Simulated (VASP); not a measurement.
# TcB (P-6m2) in VASP: single point with r2SCAN

Aim: the single point of TcB with r2SCAN.

All numbers are computed with VASP 6.6.1; they aren't measurements. Logs are shortened: lines on timing, memory, paths and dates and some standing lists are left out, and cuts for length are marked.

### 1 The cell of the first run

Symmetry: P-6m2, No. 187, hexagonal system. The conventional cell has a = 2.880 Å, b = 2.880 Å, c = 2.946 Å, α = 90.00°, β = 90.00°, γ = 120.00°. Within 3.0 Å of Tc (site symmetry -6m2) lie 6 B at 2.22 Å and 8 Tc at 2.88 to 2.95 Å. Within 3.0 Å of B (site symmetry -6m2) lie 6 Tc at 2.22 Å and 8 B at 2.88 to 2.95 Å.

### 2 Single point, r2SCAN

The input, POSCAR:

```
TcB
1.0
    2.8803887100      0.0000000000      0.0000000000
   -1.4401943500      2.4944898000      0.0000000000
    0.0000000000      0.0000000000      2.9455520000
Tc B
1 1
Direct
    0.0000000000      0.0000000000      0.0000000000
    0.3333333307      0.6666666707      0.5000000000
```

The input, INCAR.step1:

```
SYSTEM = TcB
ALGO     = Normal         ! electronic algorithm
EDIFF    = 1E-4           ! SCF threshold, eV
ENCUT    = 520            ! plane-wave cutoff, eV
GGA      = PE             ! functional
ISMEAR   = 1              ! smearing method
LASPH    = .TRUE.         ! aspherical terms in the spheres
LCHARG   = .FALSE.        ! write CHGCAR
LREAL    = .FALSE.        ! projectors in reciprocal space
LWAVE    = .TRUE.         ! write WAVECAR
NBANDS   = 15             ! bands
NELM     = 100            ! most SCF steps
PREC     = Accurate       ! precision mode
SIGMA    = 0.05           ! smearing width, eV
```

The input, INCAR.step2:

```
SYSTEM = TcB
ALGO     = Normal         ! electronic algorithm
EDIFF    = 1E-6           ! SCF threshold, eV
ENCUT    = 520            ! plane-wave cutoff, eV
ISIF     = 2              ! what is computed and relaxed
ISMEAR   = 1              ! smearing method
ISTART   = 1            
LASPH    = .TRUE.         ! aspherical terms in the spheres
LCHARG   = .TRUE.         ! write CHGCAR
LELF     = .TRUE.         ! ELF
LMIXTAU  = .TRUE.       
LREAL    = .FALSE.        ! projectors in reciprocal space
LVHAR    = .TRUE.       
LWAVE    = .FALSE.        ! write WAVECAR
METAGGA  = R2SCAN         ! meta-GGA
NBANDS   = 15             ! bands
NELM     = 100            ! most SCF steps
PREC     = Accurate       ! precision mode
SIGMA    = 0.05           ! smearing width, eV
```

The input, KPOINTS:

```
k-points
0
G
  9 9 8
  0 0 0
```

Potentials or basis: VASP PAW PBE potentials, release 64 (Tc_pv, B).

Launch:

```sh
$ cat potpaw_PBE.64/Tc_pv/POTCAR potpaw_PBE.64/B/POTCAR > POTCAR
$ cp INCAR.step1 INCAR
$ mpirun -np 1 vasp_std > vasp.out
$ cp INCAR.step2 INCAR
$ mpirun -np 1 vasp_std > vasp.out
```

OUTCAR:

```text
SYSTEM = TcB
   EDIFF = 1E-6
   ENCUT = 520
   ISIF = 2
   ISMEAR = 1
   ISTART = 1
   LASPH = .TRUE.
   LREAL = .FALSE.
   METAGGA = R2SCAN
   NELM = 100
   PREC = Accurate

 ion  position               nearest neighbor table
   1  0.000  0.000  0.000-   2 2.22   2 2.22   2 2.22   2 2.22   2 2.22   2 2.22
   2  0.333  0.667  0.500-   1 2.22   1 2.22   1 2.22   1 2.22   1 2.22   1 2.22

  LATTYP: Found a hexagonal cell.
 ALAT       =     2.8803887100
 C/A-ratio  =     1.0226230890

  Lattice vectors:

 A1 = (   2.8803887100,   0.0000000000,   0.0000000000)
 A2 = (  -1.4401943500,   2.4944898000,   0.0000000000)
 A3 = (   0.0000000000,   0.0000000000,   2.9455520000)

Analysis of symmetry for initial positions (statically):
=====================================================================
 Subroutine PRICEL returns:
 Original cell was already a primitive cell.

 Routine SETGRP: Setting up the symmetry group for a
 hexagonal supercell.

 Subroutine GETGRP returns: Found 12 space group operations
 (whereof 12 operations were pure point group operations)
 out of a pool of 24 trial point group operations.

The static configuration has the point symmetry D_3h.

Analysis of symmetry for dynamics (positions and initial velocities):
=====================================================================
 Subroutine PRICEL returns:
 Original cell was already a primitive cell.

 Routine SETGRP: Setting up the symmetry group for a
 hexagonal supercell.

 Subroutine GETGRP returns: Found 12 space group operations
 (whereof 12 operations were pure point group operations)
 out of a pool of 24 trial point group operations.

The dynamic configuration has the point symmetry D_3h.

 Subroutine INISYM returns: Found 12 space group operations
 (whereof 12 operations are pure point group operations),
 and found     1 'primitive' translations

----------------------------------------------------------------------------------------

                                     Primitive cell

  volume of cell :      21.1641

  direct lattice vectors                    reciprocal lattice vectors
     2.880388710  0.000000000  0.000000000     0.347175364  0.200441789  0.000000000
    -1.440194350  2.494489800  0.000000000     0.000000000  0.400883579  0.000000000
     0.000000000  0.000000000  2.945552000     0.000000000  0.000000000  0.339494940

  length of vectors
     2.880388710  2.880388711  2.945552000     0.400883580  0.400883579  0.339494940

  position of ions in fractional coordinates (direct lattice)
     0.000000000  0.000000000  0.000000000
     0.333333331  0.666666671  0.500000000

  ion indices of the primitive-cell ions
   primitive index   ion index
                 1           1
                 2           2

----------------------------------------------------------------------------------------

 KPOINTS: k-points

Automatic generation of k-mesh.
 Grid dimensions read from file:
 generate k-points for:    9    9    8

 Generating k-lattice:

  Cartesian coordinates                     Fractional coordinates (reciprocal lattice)
     0.038575040  0.022271310  0.000000000     0.111111111  0.000000000  0.000000000
     0.000000000  0.044542620  0.000000000     0.000000000  0.111111111  0.000000000
     0.000000000  0.000000000  0.042436868     0.000000000  0.000000000  0.125000000

  Length of vectors
     0.044542620  0.044542620  0.042436868

  Shift w.r.t. Gamma in fractional coordinates (k-lattice)
     0.000000000  0.000000000  0.000000000

 Subroutine IBZKPT returns following result:
 ===========================================

 Found     60 irreducible k-points:

 Following reciprocal coordinates:
            Coordinates               Weight
  0.000000  0.000000  0.000000      1.000000
  0.111111 -0.000000  0.000000      6.000000
  0.222222  0.000000  0.000000      6.000000
  0.333333  0.000000  0.000000      6.000000
  0.444444  0.000000  0.000000      6.000000
  0.111111  0.111111  0.000000      6.000000
[... 16 lines left out ...]
  0.333333  0.222222  0.125000     24.000000
  0.333333  0.333333  0.125000      4.000000
 [... further k-points ...]
   k-points           NKPTS =     60   k-points in BZ     NKDIM =     60   number of bands    NBANDS=     15
   number of dos      NEDOS =    301   number of ions     NIONS =      2
   total plane-waves  NPLWV =  13824
   dimension x,y,z NGX =    24 NGY =   24 NGZ =   24
   dimension x,y,z NGXF=    48 NGYF=   48 NGZF=   48
   ions per type =               1   1
   NGX,Y,Z   is equivalent  to a cutoff of  13.85, 13.85, 13.55 a.u.
   NGXF,Y,Z  is equivalent  to a cutoff of  27.70, 27.70, 27.09 a.u.
 SYSTEM =  TcB
   PREC   = accura    normal or accurate (medium, high low for compatibility)
   ISTART =      1    job   : 0-new  1-cont  2-samecut
   ICHARG =      0    charge: 1-file 2-atom 10-const
   ISPIN  =      1    spin polarized calculation?
   LNONCOLLINEAR =      F non collinear calculations
   LSORBIT =      F    spin-orbit coupling
   LASPH  =      T    aspherical Exc in radial PAW
   ENCUT  =  520.0 eV  38.22 Ry    6.18 a.u.   5.36  5.36  5.48*2*pi/ulx,y,z
   NELM   =    100;   NELMIN=  2; NELMDL=  0     # of ELM steps
   EDIFF  = 0.1E-05   stopping-criterion for ELM
   LREAL  =      F    real-space projection
   EDIFFG = 0.1E-04   stopping-criterion for IOM
   NSW    =      0    number of steps for IOM
   IBRION =     -1    ionic relax: 0-MD 1-quasi-New 2-CG
   NFREE  =      0    steps in history (QN), initial steepest desc. (CG)
   ISIF   =      2    stress and relaxation
   ISYM   =      2    0-nonsym 1-usesym 2-fastsym
   POTIM  = 0.5000    time-step for ionic-motion
   TEBEG  =    0.0;   TEEND  =   0.0 temperature during run
   PSTRESS=    0.0 pullay stress
   NELECT =      16.0000    total number of electrons
   NUPDOWN=      -1.0000    fix difference up-down
   EMIN   =  10.00;   EMAX   =-10.00  energy-range for DOS
   EFERMI =   0.00;   METHOD = LEGACY
   ISMEAR =     1;   SIGMA  =   0.05  broadening in eV -4-tet -1-fermi 0-gaus
   EFERMI_NEDOS =   21; number of points for ismear=-14 and -15
   IALGO  =     38    algorithm
   IMIX   =      4    mixing-type and parameters
     AMIX     =   0.40;   BMIX     =  1.00
     AMIX_MAG =   1.60;   BMIX_MAG =  1.00
  volume/ion in A,a.u.               =      10.58        71.41
  Fermi-wavevector in a.u.,A,eV,Ry     =   1.491357  2.818256 30.261344  2.224146
  Thomas-Fermi vector in A             =   2.604022
   LORBIT       =      0    0 simple, 1 ext, 2 COOP (PROOUT), +10 PAW based schemes
   METAGGA = R2SCAN    functional components
   LHFCALC =     F    Hartree Fock is set to
   AEXX    =    0.0000 exact exchange contribution
   IVDW    =     0    specifies the selected vdW correction
   LEPSILON=     F    determine dielectric tensor
   LRPA    =     F    only Hartree local field effects (RPA)
 non-spin polarized calculation
 Methfessel and Paxton  Order N= 1 SIGMA  =   0.05
  energy-cutoff  :      520.00
  volume of cell :       21.16
 maximum number of plane-waves:       587
 NGX is ok and might be reduce to    24
   NGX = 11   NGY = 11   NGZ = 11

 number of electron      15.9999999 magnetization

 Free energy of the ion-electron system (eV)
  ---------------------------------------------------
  ext. energy  EPLUGINS =         0.00000000
  ---------------------------------------------------
  free energy    TOTEN  =       -33.92302420 eV

  energy without entropy =      -33.92277559  energy(sigma->0) =      -33.92294133

 E-fermi :  10.3153     XC(G=0): -14.4011

 val. band max:       10.2951074766   @ k =   0.2222   0.0000   0.3750
 cond. band min:      10.3323935271   @ k =   0.1111  -0.0000   0.0000
 fundamental gap:      0.0372860505
 Fermi energy:        10.3153011926

 k-point     1 :       0.0000    0.0000    0.0000
  band No.  band energies     occupation
      1     -29.4117      2.00000
      2     -29.3281      2.00000
      3     -29.3281      2.00000
      4      -0.8995      2.00000
      5       6.2779      2.00000
      6       7.8589      2.00000
      7       7.8589      2.00000
      8      11.6986      0.00000
      9      11.6986      0.00000
     10      12.9570      0.00000
     11      18.4985      0.00000
     12      18.4985      0.00000
     13      21.8730      0.00000
     14      26.6764      0.00000
     15      28.1341      0.00000

 k-point     2 :       0.1111   -0.0000    0.0000
  band No.  band energies     occupation
      1     -29.4102      2.00000
      2     -29.4004      2.00000
      3     -29.3471      2.00000
      4      -0.5724      2.00000
      5       6.4168      2.00000
      6       7.5457      2.00000
      7       8.1837      2.00000
      8      10.3324      0.45719
      9      11.6151      0.00000
     10      14.5390      0.00000
     11      17.7397      0.00000
     12      17.9909      0.00000
     13      22.7210      0.00000
     14      25.8689      0.00000
     15      29.0513      0.00000

 k-point     3 :       0.2222    0.0000    0.0000
  band No.  band energies     occupation
      1     -29.6141      2.00000
      2     -29.3948      2.00000
      3     -29.3713      2.00000
      4       0.3228      2.00000
      5       6.2620      2.00000
      6       7.3636      2.00000
      7       8.8513      2.00000
      8       9.1030      2.00000
      9      11.4105      0.00000
     10      16.1625      0.00000
     11      16.5357      0.00000
     12      16.8573      0.00000
     13      24.0088      0.00000
     14      25.9067      0.00000
     15      29.4414      0.00000

 k-point     4 :       0.3333    0.0000    0.0000
  band No.  band energies     occupation
      1     -29.8401      2.00000
      2     -29.4485      2.00000
      3     -29.3382      2.00000
      4       1.5276      2.00000
      5       5.6175      2.00000
      6       7.5406      2.00000
      7       7.8029      2.00000
      8      10.4377     -0.00292
      9      11.1885     -0.00000
     10      15.0286      0.00000
     11      15.5679      0.00000
     12      18.0432      0.00000
     13      23.4718      0.00000
     14      27.0976      0.00000
     15      29.2099      0.00000
[... 307 lines left out ...]
 k-point    22 :       0.2222    0.2222    0.1250
  band No.  band energies     occupation
      1     -29.8439      2.00000
      2     -29.5564      2.00000
      3     -29.3812      2.00000
      4       2.4105      2.00000
      5       5.6292      2.00000
      6       7.1198      2.00000
      7       7.8061      2.00000
      8       9.4933      2.00000
      9      11.6604      0.00000
     10      14.7877      0.00000
     11      15.4002      0.00000
     12      18.7643      0.00000
     13      24.3669      0.00000
     14      27.0371      0.00000
     15      28.1711      0.00000

 k-point    23 :       0.3333    0.2222    0.1250
  band No.  band energies     occupation
      1     -29.8945      2.00000
      2     -29.6447      2.00000
      3     -29.3638      2.00000
      4       3.3256      2.00000
      5       5.4384      2.00000
      6       6.7135      2.00000
      7       7.6790      2.00000
      8       9.3157      2.00000
      9      12.6018      0.00000
     10      13.9483      0.00000
     11      14.6321      0.00000
     12      19.6723      0.00000
     13      24.3294      0.00000
     14      27.5599      0.00000
     15      28.1659      0.00000

 k-point    24 :       0.3333    0.3333    0.1250
  band No.  band energies     occupation
      1     -29.8107      2.00000
      2     -29.7784      2.00000
      3     -29.3578      2.00000
      4       3.7098      2.00000
      5       5.9448      2.00000
      6       6.3520      2.00000
      7       7.1908      2.00000
      8       9.2948      2.00000
      9      13.1186      0.00000
     10      13.4134      0.00000
     11      14.0868      0.00000
     12      20.2274      0.00000
     13      25.5625      0.00000
     14      26.9981      0.00000
     15      28.2046      0.00000

 [... further k-points ...]

------------------------ aborting loop because EDIFF is reached ----------------------------------------

  FORCE on cell =-STRESS in cart. coord.  units (eV):
  Direction    XX          YY          ZZ          XY          YZ          ZX
  --------------------------------------------------------------------------------------
  -------------------------------------------------------------------------------------
  Total       -0.5484729     -0.5484729     -0.9649714     -0.0000000     -0.0000000      0.0000000
  in kB      -41.5208512    -41.5208514    -73.0508840     -0.0000001     -0.0000000      0.0000000
  external PRESSURE =     -52.0308622 kB  Pullay stress =       0.0000000 kB

 VOLUME and BASIS-vectors are now :
 -----------------------------------------------------------------------------
  energy-cutoff  :      520.00
  volume of cell :       21.16
      direct lattice vectors                 reciprocal lattice vectors
     2.880388710  0.000000000  0.000000000     0.347175364  0.200441789  0.000000000
    -1.440194350  2.494489800  0.000000000     0.000000000  0.400883579  0.000000000
     0.000000000  0.000000000  2.945552000     0.000000000  0.000000000  0.339494940

 POSITION                                       TOTAL-FORCE (eV/Angst)
 -----------------------------------------------------------------------------------
      0.00000      0.00000      0.00000         0.000000      0.000000      0.000000
     -0.00000      1.66299      1.47278        -0.000000      0.000000      0.000000
 -----------------------------------------------------------------------------------
    total drift:                                0.000000     -0.000000     -0.000000

  FREE ENERGIE OF THE ION-ELECTRON SYSTEM (eV)
  ---------------------------------------------------
  free  energy   TOTEN  =       -33.9230241954 eV

  energy  without entropy=      -33.9227755950  energy(sigma->0) =      -33.92294133
```

It took 78 s on 1 thread of Intel Xeon 8259CL, shared host; peak memory 0.16 GiB.

Results:

```
Free energy            : -33.9230 eV
Pressure               : -5.2 GPa
Band gap on the k mesh : zero (bands 8 and 9 overlap by 2.46 eV)
```

Levels at points of the mesh, in eV from the Fermi level:
| k point | band 4 | band 5 | band 6 | band 7 | band 8 | band 9 | band 10 | band 11 | band 12 | band 13 |
| --- | --- | --- | --- | --- | --- | --- | --- | --- | --- | --- |
| (0.00, 0.00, 0.00) | -11.21 | -4.04 | -2.46 | -2.46 | 1.38 | 1.38 | 2.64 | 8.18 | 8.18 | 11.56 |
| (0.00, 0.00, 0.50) | -7.17 | -6.82 | -1.26 | -1.26 | -1.08 | -1.08 | 2.51 | 7.18 | 7.18 | 12.49 |

Caveat: the cell stands under tension; the PAW data sets were made with another functional, which shifts forces and pressure a little.
